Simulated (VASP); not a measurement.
# What spin-orbit coupling changes in InBi, part 4 of 4

What does spin-orbit coupling change in InBi, and what does it cost? All runs use r2SCAN. Left out of this account: 1 further run (fields: a reference on another mesh). The start is a computed cell from the Materials Project.

VASP 6.6.1, plane waves and PAW; the level of theory is named at each step.

Still holding for the runs below: The k-mesh is coarse for a metal.

So far. Step 5 (Density of states (r2SCAN + SOC)): The DOS at the Fermi level goes from 1.0e-4 to 0.133 states/eV/cell, a number that is sensitive to the mesh. The run took 7.8 times the core time, with 40 spinor bands against 26. Of the states within 0.3 eV of the Fermi level, the largest shares in the PAW spheres are Bi p 27 %, In p 12 % and In s 9 %. The rest lies in smaller channels or between the spheres. The relaxed cell has a = 6.753 Å (conventional setting).

### Step 7. Relaxing cell and atoms (r2SCAN + SOC)

This step: r2SCAN, spin-orbit coupling; plane waves and PAW (In_d, Bi_d) (VASP 6.6.1).

The same relaxation with spinors and spin-orbit coupling.

The input, INCAR:

```
SYSTEM = InBi
PREC = Accurate
ENCUT = 400
EDIFF = 1E-06
NELM = 100
ISMEAR = -1
SIGMA = 0.05
LREAL = .FALSE.
ALGO = Normal
METAGGA = R2SCAN
LASPH = .TRUE.
LNONCOLLINEAR = .TRUE.
MAGMOM = 0 0 0 0 0 0
NBANDS = 40
GGA_COMPAT = .FALSE.
LSORBIT = .TRUE.
LORBIT = 11
LWAVE = .FALSE.
LCHARG = .FALSE.
KPAR = 2
IBRION = 2
NSW = 60
ISIF = 3
EDIFFG = -0.01
```

The input, POSCAR:

```
InBi
1.0
    0.0000000000      3.3835383100      3.3835383100
    3.3835383100      0.0000000000      3.3835383100
    3.3835383100      3.3835383100      0.0000000000
In Bi
1 1
Direct
    0.0000000000      0.0000000000      0.0000000000
    0.2500000000      0.2500000000      0.2500000000
```

The input, KPOINTS:

```
Automatic mesh
0
Gamma
9 9 9
0 0 0
```

The projector-augmented-wave data sets are In_d and Bi_d (PBE family, release 64).

Command:

```console
$ mpirun -np 2 vasp_ncl
```

The log of the run:

```text
[... set-up lines as in an earlier step ...]
 entering main loop
       N       E                     dE             d eps       ncg     rms          rms(c)
[... 13 cycles as in an earlier step ...]
   1 F= -.82047547E+02 E0= -.82046710E+02  d E =-.820475E+02  mag=     0.0000     0.0000    -0.0000
 curvature:   0.00 expect dE= 0.000E+00 dE for cont linesearch  0.000E+00
 trial: gam= 0.00000 g(F)=  0.278E-46 g(S)=  0.795E-03 ort = 0.000E+00 (trialstep = 0.100E+01)
 search vector abs. value=  0.795E-03
 bond charge predicted
       N       E                     dE             d eps       ncg     rms          rms(c)
DAV:   1    -0.820667306291E+02   -0.19184E-01   -0.50136E-01  6000   0.120E+01    0.784E-01
DAV:   2    -0.820508252380E+02    0.15905E-01   -0.30416E-02  5616   0.317E+00    0.301E-01
DAV:   3    -0.820480365980E+02    0.27886E-02   -0.10627E-02  6440   0.168E+00    0.138E-01
DAV:   4    -0.820480018329E+02    0.34765E-04   -0.38135E-04  5032   0.205E-01    0.809E-02
DAV:   5    -0.820479815155E+02    0.20317E-04   -0.92927E-05  5872   0.772E-02    0.385E-02
DAV:   6    -0.820479829626E+02   -0.14471E-05   -0.59027E-06  5032   0.191E-02    0.189E-02
DAV:   7    -0.820479835700E+02   -0.60740E-06   -0.14262E-05  4168   0.213E-02    0.118E-02
DAV:   8    -0.820479842727E+02   -0.70263E-06   -0.13814E-06  4088   0.107E-02
   2 F= -.82047984E+02 E0= -.82047117E+02  d E =-.436906E-03  mag=    -0.0000    -0.0000    -0.0000
 trial-energy change:   -0.000437  1 .order   -0.000384   -0.000795    0.000027
 step:   0.9764(harm=  0.9675)  dis= 0.00000  next Energy=   -82.047985 (dE=-0.437E-03)
 reached required accuracy - stopping structural energy minimisation
```

The job ended after 8.2 min (2 MPI ranks of Intel Xeon Platinum 8488C (Sapphire Rapids), shared host; peak memory 0.87 GiB).

From OUTCAR (step 7):

```text
   NELECT =      28.0000    total number of electrons

 E-fermi :   4.4628

 k-point     1 :       0.0000    0.0000    0.0000
  band No.  band energies     occupation
    ...
     22      -7.6201      1.00000
     23       2.6023      1.00000
     24       2.6023      1.00000
     25       2.9110      1.00000
     26       2.9110      1.00000
     27       4.8535      0.00040
     28       4.8535      0.00040
     29       4.8535      0.00040
     30       4.8535      0.00040
     31       7.0455      0.00000
    ...

  Total       -0.0035165     -0.0035165     -0.0035165      0.0000000      0.0000000     -0.0000000
  in kB       -0.0721744     -0.0721744     -0.0721744      0.0000000      0.0000000     -0.0000000
  external PRESSURE =      -0.0721744 kB  Pullay stress =       0.0000000 kB

 POSITION                                       TOTAL-FORCE (eV/Angst)
 -----------------------------------------------------------------------------------
      6.78418      6.78418      6.78418        -0.000000     -0.000000     -0.000000
      1.69605      1.69605      1.69605         0.000000      0.000000      0.000000
 -----------------------------------------------------------------------------------
    total drift:                               -0.000000     -0.000000     -0.000000

  FREE ENERGIE OF THE ION-ELECTRON SYSTEM (eV)
  ---------------------------------------------------
  free  energy   TOTEN  =       -82.0479842727 eV

  energy  without entropy=      -82.0462494882  energy(sigma->0) =      -82.04711688

 Spin-Orbit-Coupling matrix elements
 Ion:    1  E_soc:     -0.0795161
 Ion:    2  E_soc:     -1.5763593

 magnetization (x)
# of ion       s       p       d       tot
------------------------------------------
    1        0.000  -0.000   0.000  -0.000
    2        0.000  -0.000  -0.000  -0.000
--------------------------------------------------
tot          0.000  -0.000  -0.000  -0.000

 magnetization (y)
# of ion       s       p       d       tot
------------------------------------------
    1        0.000   0.000   0.000   0.000
    2        0.000  -0.000   0.000  -0.000
--------------------------------------------------
tot          0.000  -0.000   0.000  -0.000

 magnetization (z)
# of ion       s       p       d       tot
------------------------------------------
    1        0.000  -0.000   0.000  -0.000
    2        0.000  -0.000  -0.000  -0.000
--------------------------------------------------
tot          0.000  -0.000   0.000  -0.000

[... 8 parts as in an earlier step ...]

[... 10 further parts left out ...]
```

CONTCAR:

```
InBi
   1.00000000000000
     0.0000000000000000    3.3920905190318789    3.3920905190318789
     3.3920905190318789    0.0000000000000000    3.3920905190318789
     3.3920905190318789    3.3920905190318789    0.0000000000000000
  In              Bi
     1     1
Direct
     1.0000000000000000    1.0000000000000000    1.0000000000000000
     0.2500000000000000    0.2500000000000000    0.2500000000000000
```

Step by step:

```csv
step,energy less that of the first step (eV),largest force (eV/Å),pressure (GPa),volume (Å³)
1,0.0000,0.0000,0.22,77.47
2,-0.0004,0.0000,-0.01,78.06
```

```csv
"conventional cell, symmetrised",before,after,change
a (Å),6.767,6.784,+0.3 %
b (Å),6.767,6.784,+0.3 %
c (Å),6.767,6.784,+0.3 %
volume (Å³/atom),38.74,39.03,+0.8 %
```

Final coordinates:

```xyz
2
Lattice="0.0000 3.3921 3.3921 3.3921 0.0000 3.3921 3.3921 3.3921 0.0000" Properties=species:S:1:pos:R:3 pbc="T T T"
In    0.0000    0.0000    0.0000
Bi    1.6960    1.6960    1.6960
```

This step gave:

- bands: 40
- irreducible k points: 55
- free energy (TOTEN): -82.0480 eV
- energy at zero smearing: -82.0471 eV
- Fermi energy: 4.463 eV
- pressure: -0.007217 GPa

On-site spin-orbit energy by atom:

```csv
atom,on-site spin-orbit energy (eV)
In1,-0.08
Bi2,-1.58
```

The cell ends at 39.03 Å³/atom, +1.4 % from the run without the coupling. The run took 9.6 times the core time, with 40 spinor bands against 20.

The cell grew by 0.8 % in volume.

### Step 8. The runs together

| quantity | without | with spin-orbit coupling |
| --- | --- | --- |
| gap (eV) | none | none |
| core minutes, bands | 3.9 | 23 |
| DOS at the Fermi level (states/eV/cell) | 1.0e-4 | 0.133 |
| core minutes, DOS | 1.3 | 10 |
| relaxed volume (Å³/atom) | 38.50 | 39.03 |
| core minutes, relaxation | 1.7 | 16 |

### Step 9. Outcome

```
gap (eV), without → with                                : none → none
DOS at the Fermi level (states/eV/cell), without → with : 1.0e-4 → 0.133
relaxed volume (Å³/atom), without → with                : 38.50 → 39.03
```

In words: InBi has no gap with or without spin-orbit coupling. The relaxed volume moves by +1.4 %. The spinor runs cost 6.0 to 9.6 times as much, on a shared host.

[Lines on the potential files, build, host, timing and source positions are cut from VASP's logs without a mark.]

[Logs are printed without paths, hosts, clocks, repeated set-up lines and the standing remarks that a program may print on its own settings, such as how far it seeks lower states.]

[Hosts, paths, dates, database ids (printed as entryN), source tags and the programs' standing remarks are cut or masked in the printed files.]

[A measured line is paired with the nearest computed mode of its activity, which favours agreement.]

[In band tables of VASP the shares of atoms and orbitals are scaled to a sum of 1 inside the atoms' spheres.]
